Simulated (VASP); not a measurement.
# LaB2Rh3: cell size against the level of theory, part 2 of 3

Aim: relax LaB2Rh3 at several levels and hold each cell against experiment. The start is a cell from a database of measured crystal structures.

VASP 6.6.1, plane waves and PAW; the level of theory is named at each step.

Still holding for the runs below: The k-mesh is coarse for a metal.

So far. Step 2 (Relaxation with PBEsol): It ends with forces that vanish by symmetry and a pressure of 0.11 GPa. The volume lies -2.1 % from that of the database's start, which holds the thermal and zero-point expansion of its experiment. The conventional cell has a = 5.420 and c = 3.148 Å.

### Step 3. Relaxation with LDA

This step: LDA; plane waves and PAW (La, B, Rh_pv) (VASP 6.6.1).

LDA, the lowest rung, knows the local density alone.

INCAR reads:

```
SYSTEM = LaB2Rh3
PREC = Accurate
ENCUT = 520
EDIFF = 1E-06
NELM = 100
ISMEAR = -1
SIGMA = 0.05
LREAL = .FALSE.
ALGO = Normal
GGA = CA
NBANDS = 38
LASPH = .TRUE.
LORBIT = 11
LWAVE = .FALSE.
LCHARG = .FALSE.
KPAR = 2
IBRION = 2
NSW = 60
ISIF = 3
EDIFFG = -0.01
```

POSCAR reads:

```
LaB2Rh3
1.0
    5.4830000000      0.0000000000      0.0000000000
   -2.7415000000      4.7484172890      0.0000000000
    0.0000000000      0.0000000000      3.1410000000
La B Rh
1 2 3
Direct
    0.0000000000      0.0000000000      0.0000000000
    0.3333333333      0.6666666667      0.0000000000
    0.6666666667      0.3333333333      0.0000000000
    0.5000000000      0.0000000000      0.5000000000
    0.5000000000      0.5000000000      0.5000000000
    0.0000000000      0.5000000000      0.5000000000
```

KPOINTS reads:

```
Automatic mesh
0
Gamma
4 4 6
0 0 0
```

The projector-augmented-wave data sets are La, B and Rh_pv (PBE family, release 64).

The run is started by

```sh
> mpirun -np 2 vasp_std
```

Log:

```text
[banner, memory and clock lines left out]
running    2 mpi-ranks, on    1 nodes
 distrk:  each k-point on    1 cores,    2 groups
 distr:  one band on    1 cores,    1 groups

 POSCAR found type information on POSCAR LaB Rh
 POSCAR found :  3 types and       6 ions
 [... a notice as in an earlier step ...]

 LDA part: xc-table for (Slater(with rela. corr.)+CA(PZ))
 , standard interpolation
 POSCAR, INCAR and KPOINTS ok, starting setup
 FFT: planning ... GRIDC
 FFT: planning ... GRID_SOFT
 FFT: planning ... GRID
 WAVECAR not read
 entering main loop
       N       E                     dE             d eps       ncg     rms          rms(c)
DAV:   1     0.655381876432E+03    0.65538E+03   -0.32592E+04  1616   0.247E+03
DAV:   2     0.343949670998E+02   -0.62099E+03   -0.59031E+03  1238   0.539E+02
DAV:   3    -0.475780142334E+02   -0.81973E+02   -0.75535E+02  1656   0.162E+02
DAV:   4    -0.556078712852E+02   -0.80299E+01   -0.76250E+01  2248   0.517E+01
DAV:   5    -0.559948997000E+02   -0.38703E+00   -0.37872E+00  1864   0.835E+00    0.283E+01
DAV:   6    -0.542042588857E+02    0.17906E+01   -0.98262E+01  1816   0.616E+01    0.131E+01
DAV:   7    -0.507206799874E+02    0.34836E+01   -0.22669E+01  1858   0.351E+01    0.486E+00
DAV:   8    -0.506672353262E+02    0.53445E-01   -0.26117E+00  2032   0.838E+00    0.303E+00
DAV:   9    -0.506127920136E+02    0.54443E-01   -0.29541E-01  1816   0.358E+00    0.710E-01
DAV:  10    -0.506104768703E+02    0.23151E-02   -0.13317E-02  1956   0.696E-01    0.158E-01
DAV:  11    -0.506103831150E+02    0.93755E-04   -0.20103E-03  1826   0.309E-01    0.572E-02
DAV:  12    -0.506103913475E+02   -0.82325E-05   -0.29730E-04  1946   0.105E-01    0.275E-02
DAV:  13    -0.506103779534E+02    0.13394E-04   -0.56718E-05  1840   0.550E-02    0.802E-03
DAV:  14    -0.506103775391E+02    0.41431E-06   -0.56039E-06  1452   0.120E-02
   1 F= -.50610378E+02 E0= -.50595223E+02  d E =-.506104E+02
 curvature:   0.00 expect dE= 0.000E+00 dE for cont linesearch  0.000E+00
 trial: gam= 0.00000 g(F)=  0.130E-48 g(S)=  0.422E+00 ort = 0.000E+00 (trialstep = 0.100E+01)
 search vector abs. value=  0.422E+00
 bond charge predicted
       N       E                     dE             d eps       ncg     rms          rms(c)
DAV:   1    -0.637072729428E+02   -0.13097E+02   -0.22013E+02  1254   0.120E+02    0.401E+01
DAV:   2    -0.541833194534E+02    0.95240E+01   -0.10894E+02  1790   0.817E+01    0.145E+01
DAV:   3    -0.507869920097E+02    0.33963E+01   -0.16822E+01  1776   0.322E+01    0.544E+00
DAV:   4    -0.505234056537E+02    0.26359E+00   -0.18527E+00  2014   0.828E+00    0.382E+00
DAV:   5    -0.504822169842E+02    0.41189E-01   -0.31208E-01  1658   0.361E+00    0.280E+00
DAV:   6    -0.504511389530E+02    0.31078E-01   -0.23496E-01  2198   0.347E+00    0.562E-01
DAV:   7    -0.504509546172E+02    0.18434E-03   -0.23790E-02  1798   0.117E+00    0.278E-01
DAV:   8    -0.504513793971E+02   -0.42478E-03   -0.23490E-03  1918   0.299E-01    0.144E-01
DAV:   9    -0.504512998321E+02    0.79565E-04   -0.92996E-04  2082   0.210E-01    0.343E-02
DAV:  10    -0.504512849040E+02    0.14928E-04   -0.13721E-04  1768   0.694E-02    0.168E-02
DAV:  11    -0.504512849012E+02    0.27539E-08   -0.91708E-06  1550   0.198E-02
   2 F= -.50451285E+02 E0= -.50436514E+02  d E =0.159093E+00
[...]
3 F= -.50693047E+02 E0= -.50678251E+02  d E =-.826691E-01
[...]
4 F= -.50693075E+02 E0= -.50678282E+02  d E =-.826975E-01
[...]
5 F= -.50694728E+02 E0= -.50680478E+02  d E =-.165304E-02
 trial-energy change:   -0.001653  1 .order   -0.001646   -0.002335   -0.000958
 step:   1.4580(harm=  1.4868)  dis= 0.00000  next Energy=   -50.695048 (dE=-0.197E-02)
 bond charge predicted
       N       E                     dE             d eps       ncg     rms          rms(c)
DAV:   1    -0.506998789381E+02   -0.51509E-02   -0.17383E-01  1428   0.353E+00    0.380E-01
DAV:   2    -0.506963639882E+02    0.35149E-02   -0.13372E-02  1828   0.120E+00    0.225E-01
DAV:   3    -0.506954089269E+02    0.95506E-03   -0.31710E-03  1802   0.415E-01    0.115E-01
DAV:   4    -0.506950506935E+02    0.35823E-03   -0.11825E-03  1814   0.242E-01    0.201E-02
DAV:   5    -0.506950544512E+02   -0.37577E-05   -0.62321E-05  1606   0.461E-02    0.113E-02
DAV:   6    -0.506950548243E+02   -0.37304E-06   -0.50022E-06  1560   0.157E-02
   6 F= -.50695055E+02 E0= -.50681075E+02  d E =-.197979E-02
 curvature:  -0.75 expect dE=-0.248E-04 dE for cont linesearch -0.817E-06
 trial: gam=-0.02117 g(F)=  0.660E-49 g(S)=  0.331E-04 ort = 0.542E-04 (trialstep = 0.993E+00)
 search vector abs. value=  0.320E-04
 reached required accuracy - stopping structural energy minimisation
```

Run time: 1.8 min. Hardware: 2 MPI ranks of AMD EPYC 7R32 (Zen 2), shared host; peak memory 0.36 GiB.

Parts of OUTCAR (step 3):

```text
The static configuration has the point symmetry D_6h.

 Found     16 irreducible k-points:

   NELECT =      62.0000    total number of electrons

 E-fermi :  11.0615

 k-point     1 :       0.0000    0.0000    0.0000
  band No.  band energies     occupation
    ...
     25       9.4184      2.00000
     26       9.4184      2.00000
     27      10.0066      2.00000
     28      10.0066      2.00000
     29      10.2566      2.00000
     30      11.3061      0.01491
     31      11.3061      0.01491
     32      11.8166      0.00000
     33      11.9341      0.00000
     34      12.2328      0.00000
    ...

 k-point     2 :       0.2500   -0.0000    0.0000
  band No.  band energies     occupation
    ...
     27       9.5503      2.00000
     28       9.8056      2.00000
     29       9.8823      2.00000
     30      10.1297      2.00000
     31      10.4397      1.99999
     32      11.5702      0.00008
     33      12.6340      0.00000
     34      13.2632      0.00000
     35      13.2632      0.00000
     36      13.5261      0.00000
    ...

  Total        0.0337811      0.0337811      0.0428105      0.0000000     -0.0000000      0.0000000
  in kB        0.6873261      0.6873261      0.8710427      0.0000000     -0.0000000      0.0000000
  external PRESSURE =       0.7485650 kB  Pullay stress =       0.0000000 kB

  energy-cutoff  :      520.00
  volume of cell :       78.74
      direct lattice vectors                 reciprocal lattice vectors
     5.392153698  0.000000000  0.000000000     0.185454654  0.107072295  0.000000000
    -2.696076849  4.669742083 -0.000000000     0.000000000  0.214144589  0.000000000
    -0.000000000 -0.000000000  3.127276303     0.000000000  0.000000000  0.319767076

 POSITION                                       TOTAL-FORCE (eV/Angst)
 -----------------------------------------------------------------------------------
      0.00000      0.00000      0.00000        -0.000000     -0.000000      0.000000
     -0.00000      3.11316     -0.00000         0.000000      0.000000      0.000000
      2.69608      1.55658     -0.00000        -0.000000     -0.000000     -0.000000
      2.69608     -0.00000      1.56364        -0.000000     -0.000000      0.000000
      1.34804      2.33487      1.56364        -0.000000     -0.000000      0.000000
     -1.34804      2.33487      1.56364         0.000000     -0.000000      0.000000
 -----------------------------------------------------------------------------------
    total drift:                                0.000000     -0.000000     -0.000000

  FREE ENERGIE OF THE ION-ELECTRON SYSTEM (eV)
  ---------------------------------------------------
  free  energy   TOTEN  =       -50.6950548243 eV

  energy  without entropy=      -50.6670947561  energy(sigma->0) =      -50.68107479

 total charge
# of ion       s       p       d       f       tot
--------------------------------------------------
    1        2.071   5.602   0.851   0.237   8.761
    2        0.693   1.042   0.000   0.000   1.736
    3        0.693   1.042   0.000   0.000   1.736
    4        0.413   6.352   7.268   0.000  14.034
    5        0.413   6.352   7.268   0.000  14.034
    6        0.413   6.352   7.268   0.000  14.034
--------------------------------------------------
tot          4.698  26.743  22.656   0.237  54.334

[... 8 parts as in an earlier step ...]

[... 5 further parts left out ...]
```

The PAW data sets were made with PBE, though LDA sets exist; this is a small mismatch.

The steps of the relaxation:

```
step  energy less that of the first step (eV)  largest force (eV/Å)  pressure (GPa)  volume (Å³)
   1                                   0.0000                0.0000           -8.11        81.78
   2                                   0.1591                0.0000           17.00        73.88
   3                                  -0.0827                0.0000           -0.07        78.74
   4                                  -0.0827                0.0000            0.13        78.68
   5                                  -0.0844                0.0000            0.06        78.72
   6                                  -0.0847                0.0000            0.07        78.74
```

```
conventional cell, symmetrised  before  after  change
                         a (Å)   5.483  5.392  -1.7 %
                         b (Å)   5.483  5.392  -1.7 %
                         c (Å)   3.141  3.127  -0.4 %
              volume (Å³/atom)   13.63  13.12  -3.7 %
```

Final coordinates:

```
La B Rh
1.0
     5.39215    0.00000    0.00000
    -2.69608    4.66974    0.00000
     0.00000    0.00000    3.12728
La B Rh
1 2 3
Direct
  0.00000 0.00000 0.00000
  0.33333 0.66667 0.00000
  0.66667 0.33333 0.00000
  0.50000 0.00000 0.50000
  0.50000 0.50000 0.50000
  0.00000 0.50000 0.50000
```

This step gave:

```yaml
free_energy_toten: -50.6951 eV
energy_at_zero_smearing: -50.6811 eV
fermi_energy: 11.06 eV
pressure: 0.07486 GPa
scf_cycles_over_all_ionic_steps: 54
```

It ends at 13.12 Å³/atom, -3.7 % from the start, with 0.07 GPa left. The conventional cell has a = 5.392 and c = 3.127 Å.

### Step 4. Relaxation with PBE

This step: PBE; plane waves and PAW (La, B, Rh_pv) (VASP 6.6.1).

PBE, the usual starting point, adds the gradient of the density.

INCAR: that of step 3 with these lines changed.

```diff
@@ -9,3 +9,3 @@
 ALGO = Normal
-GGA = CA
+GGA = PE
 NBANDS = 38
```

POSCAR is that of step 3.

KPOINTS is that of step 3.

The run is started by

```sh
> mpirun -np 2 vasp_std
```

Log:

```text
[banner, memory and clock lines left out]
running    2 mpi-ranks, on    1 nodes
[...]
LDA part: xc-table for (Slater+PW92), standard interpolation
 POSCAR, INCAR and KPOINTS ok, starting setup
[...]
entering main loop
       N       E                     dE             d eps       ncg     rms          rms(c)
DAV:   1     0.663097137106E+03    0.66310E+03   -0.32730E+04  1624   0.247E+03
DAV:   2     0.417981528682E+02   -0.62130E+03   -0.59025E+03  1254   0.540E+02
DAV:   3    -0.398239506256E+02   -0.81622E+02   -0.75062E+02  1660   0.161E+02
DAV:   4    -0.481141290173E+02   -0.82902E+01   -0.78310E+01  2256   0.517E+01
[...]
DAV:  14    -0.441067670242E+02    0.17601E-05   -0.70327E-06  1592   0.171E-02    0.330E-03
DAV:  15    -0.441067659978E+02    0.10264E-05   -0.60436E-07   908   0.689E-03    0.846E-04
DAV:  16    -0.441067658847E+02    0.11313E-06   -0.21944E-07   824   0.697E-03
   1 F= -.44106766E+02 E0= -.44091828E+02  d E =-.441068E+02
[... from here on, the cycles between the ionic steps are left out ...]
   2 F= -.44103104E+02 E0= -.44090025E+02  d E =0.366208E-02
   3 F= -.44117748E+02 E0= -.44103714E+02  d E =-.109825E-01
   4 F= -.44120817E+02 E0= -.44107760E+02  d E =-.306837E-02
   5 F= -.44121110E+02 E0= -.44108332E+02  d E =-.336127E-02
[...]
reached required accuracy - stopping structural energy minimisation
```

The job ended after 1.8 min (2 MPI ranks; peak memory 0.42 GiB; 3.6 min of CPU time).

OUTCAR, selected parts (step 4):

```text
  Total       -0.0093712     -0.0093712     -0.0401853      0.0000000      0.0000000      0.0000000
  in kB       -0.1811249     -0.1811249     -0.7766957      0.0000000      0.0000000      0.0000000
  external PRESSURE =      -0.3796485 kB  Pullay stress =       0.0000000 kB

 POSITION                                       TOTAL-FORCE (eV/Angst)
 -----------------------------------------------------------------------------------
     -2.74050      4.74669      3.18622         0.000000      0.000000      0.000000
     -0.00000      3.16446     -0.00000        -0.000000     -0.000000     -0.000000
      2.74050      1.58223     -0.00000         0.000000      0.000000      0.000000
      2.74050     -0.00000      1.59311         0.000000      0.000000      0.000000
      1.37025      2.37334      1.59311         0.000000      0.000000      0.000000
     -1.37025      2.37334      1.59311         0.000000      0.000000      0.000000
 -----------------------------------------------------------------------------------
    total drift:                                0.000000     -0.000000     -0.000000

  FREE ENERGIE OF THE ION-ELECTRON SYSTEM (eV)
  ---------------------------------------------------
  free  energy   TOTEN  =       -44.1211096360 eV

  energy  without entropy=      -44.0955542613  energy(sigma->0) =      -44.10833195

[... 2 parts as in an earlier step ...]

[... 2 further parts left out ...]
[key lines of the parts left out:]
E-fermi :  10.5798
```

The steps of the relaxation:

```
step  energy less that of the first step (eV)  largest force (eV/Å)  pressure (GPa)  volume (Å³)
   1                                   0.0000                0.0000            2.57        81.78
   2                                   0.0037                0.0000           -3.48        84.39
   3                                  -0.0110                0.0000           -0.33        82.98
   4                                  -0.0141                0.0000           -0.15        82.92
   5                                  -0.0143                0.0000           -0.04        82.89
```

```
conventional cell, symmetrised  before  after  change
                         a (Å)   5.483  5.481  -0.0 %
                         b (Å)   5.483  5.481  -0.0 %
                         c (Å)   3.141  3.186  +1.4 %
              volume (Å³/atom)   13.63  13.82  +1.4 %
```

The relaxed structure:

```cif
data_structure
_symmetry_space_group_name_H-M 'P 1'
_symmetry_Int_Tables_number 1
_cell_length_a 5.4810
_cell_length_b 5.4810
_cell_length_c 3.1862
_cell_angle_alpha 90.000
_cell_angle_beta 90.000
_cell_angle_gamma 120.000
_cell_volume 82.89
loop_
_atom_site_label
_atom_site_type_symbol
_atom_site_fract_x
_atom_site_fract_y
_atom_site_fract_z
_atom_site_occupancy
La1 La 0.00000 0.00000 0.00000 1
B2 B 0.33333 0.66667 0.00000 1
B3 B 0.66667 0.33333 0.00000 1
Rh4 Rh 0.50000 0.00000 0.50000 1
Rh5 Rh 0.50000 0.50000 0.50000 1
Rh6 Rh 0.00000 0.50000 0.50000 1
```

It ends at 13.82 Å³/atom, +1.4 % from the start, with -0.04 GPa left. The conventional cell has a = 5.481 and c = 3.186 Å.

### Step 5. Relaxation with r2SCAN

This step: r2SCAN; plane waves and PAW (La, B, Rh_pv) (VASP 6.6.1).

r2SCAN adds the kinetic-energy density, costs more than a GGA and is run with LASPH.

INCAR: that of step 4 with these lines changed.

```diff
@@ -9,5 +9,5 @@
 ALGO = Normal
-GGA = PE
+METAGGA = R2SCAN
+LASPH = .TRUE.
 NBANDS = 38
-LASPH = .TRUE.
 LORBIT = 11
```

POSCAR is that of step 4.

KPOINTS is that of step 4.

The run is started by

```sh
> mpirun -np 2 vasp_std
```

Log:

```text
[banner, memory and clock lines left out]
running    2 mpi-ranks, on    1 nodes
[...]
[... a notice as in an earlier step ...]

 LDA part: xc-table for (None), standard interpolation
 POSCAR, INCAR and KPOINTS ok, starting setup
[...]
entering main loop
       N       E                     dE             d eps       ncg     rms          rms(c)
DAV:   1     0.599937283737E+03    0.59994E+03   -0.33601E+04  1616   0.252E+03
DAV:   2    -0.474296861684E+02   -0.64737E+03   -0.61310E+03  1262   0.555E+02
DAV:   3    -0.133673052643E+03   -0.86243E+02   -0.79740E+02  1652   0.168E+02
DAV:   4    -0.142201769071E+03   -0.85287E+01   -0.80214E+01  2252   0.547E+01
[...]
DAV:  13    -0.121241310584E+03   -0.21838E-04   -0.10806E-04  1946   0.762E-02    0.924E-03
DAV:  14    -0.121241309514E+03    0.10707E-05   -0.95495E-06  1704   0.217E-02    0.402E-03
DAV:  15    -0.121241309389E+03    0.12422E-06   -0.27771E-06  1322   0.113E-02
   1 F= -.12124131E+03 E0= -.12122685E+03  d E =-.121241E+03
[... from here on, the cycles between the ionic steps are left out ...]
   2 F= -.12124554E+03 E0= -.12123234E+03  d E =-.423250E-02
   3 F= -.12124564E+03 E0= -.12123261E+03  d E =-.433372E-02
   4 F= -.12124547E+03 E0= -.12123276E+03  d E =0.170203E-03
   5 F= -.12124639E+03 E0= -.12123353E+03  d E =-.743381E-03
[...]
reached required accuracy - stopping structural energy minimisation
```

Run time: 7.6 min. Hardware: 2 MPI ranks; peak memory 0.43 GiB; 14 min of CPU time.

Parts of OUTCAR (step 5):

```text
  Total        0.0039507      0.0039507      0.0016857     -0.0000000     -0.0000000      0.0000000
  in kB        0.0771889      0.0771889      0.0329348     -0.0000000     -0.0000000      0.0000000
  external PRESSURE =       0.0624375 kB  Pullay stress =       0.0000000 kB

 POSITION                                       TOTAL-FORCE (eV/Angst)
 -----------------------------------------------------------------------------------
     -2.73223      4.73237      0.00000        -0.000000      0.000000      0.000000
     -0.00000      3.15491      0.00000        -0.000000     -0.000000      0.000000
      2.73223      1.57746      0.00000         0.000000      0.000000     -0.000000
      2.73223     -0.00000      1.58554        -0.000000     -0.000000      0.000000
      1.36612      2.36618      1.58554        -0.000000     -0.000000      0.000000
     -1.36612      2.36618      1.58554        -0.000000     -0.000000      0.000000
 -----------------------------------------------------------------------------------
    total drift:                                0.000000     -0.000000     -0.000000

  FREE ENERGIE OF THE ION-ELECTRON SYSTEM (eV)
  ---------------------------------------------------
  free  energy   TOTEN  =      -121.2463864899 eV

  energy  without entropy=     -121.2206804548  energy(sigma->0) =     -121.23353347

[... 2 parts as in an earlier step ...]

[... 2 further parts left out ...]
[key lines of the parts left out:]
E-fermi :  10.7339
```

[end of part 2 of 3]

[Lines on the potential files, build, host, timing and source positions are cut from VASP's logs without a mark.]

[Logs are printed without paths, hosts, clocks, repeated set-up lines and the standing remarks that a program may print on its own settings, such as how far it seeks lower states.]

[Hosts, paths, dates, database ids (printed as entryN), source tags and the programs' standing remarks are cut or masked in the printed files.]

[A measured line is paired with the nearest computed mode of its activity, which favours agreement.]

[In band tables of VASP the shares of atoms and orbitals are scaled to a sum of 1 inside the atoms' spheres.]
